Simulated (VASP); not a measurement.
Write the native input for VASP 6.6.1 that does the following.

```yaml
Task: single point
Functional: PBE
Potentials_or_basis: VASP PAW PBE potentials, release 64 (Ir)
Cutoff: 500 eV
k_mesh: 3 × 3 × 3
Occupations: fermi-dirac, width 0.5 eV
Spin: no spin polarisation
Dipole_correction: no
Further_INCAR_settings: ALGO = Normal; EDIFF = 1e-06; NBANDS = 86
```

The structure of Ir lies in POSCAR:

```
Ir
1.0
   -3.9008959199      3.9008959199      3.9008959199
    3.9008959199     -3.9008959199      3.9008959199
    3.9008959199      3.9008959199     -3.9008959199
Ir
16
Direct
    0.0000000000      0.0000000000      0.0000000000
    0.0000000000      0.2500000000      0.7500000000
    0.0000000000      0.5000000000      0.5000000000
    0.0000000000      0.7500000000      0.2500000000
    0.2500000000      0.0000000000      0.7500000000
    0.2500000000      0.2500000000      0.5000000000
    0.2500000000      0.5000000000      0.2500000000
    0.2500000000      0.7500000000      0.0000000000
    0.5000000000      0.0000000000      0.5000000000
    0.5000000000      0.2500000000      0.2500000000
    0.5000000000      0.5000000000      0.0000000000
    0.5000000000      0.7500000000      0.7500000000
    0.7500000000      0.0000000000      0.2500000000
    0.7500000000      0.2500000000      0.0000000000
    0.7500000000      0.5000000000      0.7500000000
    0.7500000000      0.7500000000      0.5000000000
```

These files were run (other wordings do the same):

INCAR

```
  PREC = Accurate
  ENCUT = 500
  EDIFF = 1E-6
  ISMEAR = -1
  SIGMA = 0.5
  LREAL = F
  LASPH = T
  NELM = 120
  ALGO = Normal
  ISIF = 2
  LWAVE = F
  LCHARG = F
  GGA = PE
  NBANDS = 86
  GGA_COMPAT = F
```

KPOINTS

```
regular mesh
0
Gamma
  3 3 3
```

Potentials or basis: VASP PAW PBE potentials, release 64 (Ir).

Run with:

```console
$ cat potpaw_PBE.64/Ir/POTCAR > POTCAR
$ mpirun -np 1 vasp_std > vasp.out
```

Results of the run:

- Pressure: 0.0 GPa
- Band gap on the k mesh: zero (filled and empty bands touch)

Caveat: the k points lie up to 0.38 Å⁻¹ apart; the highest band is partly filled, so the run has too few bands; so wide a smearing shifts energies and pressures; spin-orbit coupling is left out, which moves the levels of the heavy elements.

Run time: 4.1 min on 1 thread of Intel(R) Xeon(R) Processor (Emerald Rapids), on a shared host, peak memory 0.36 GiB.
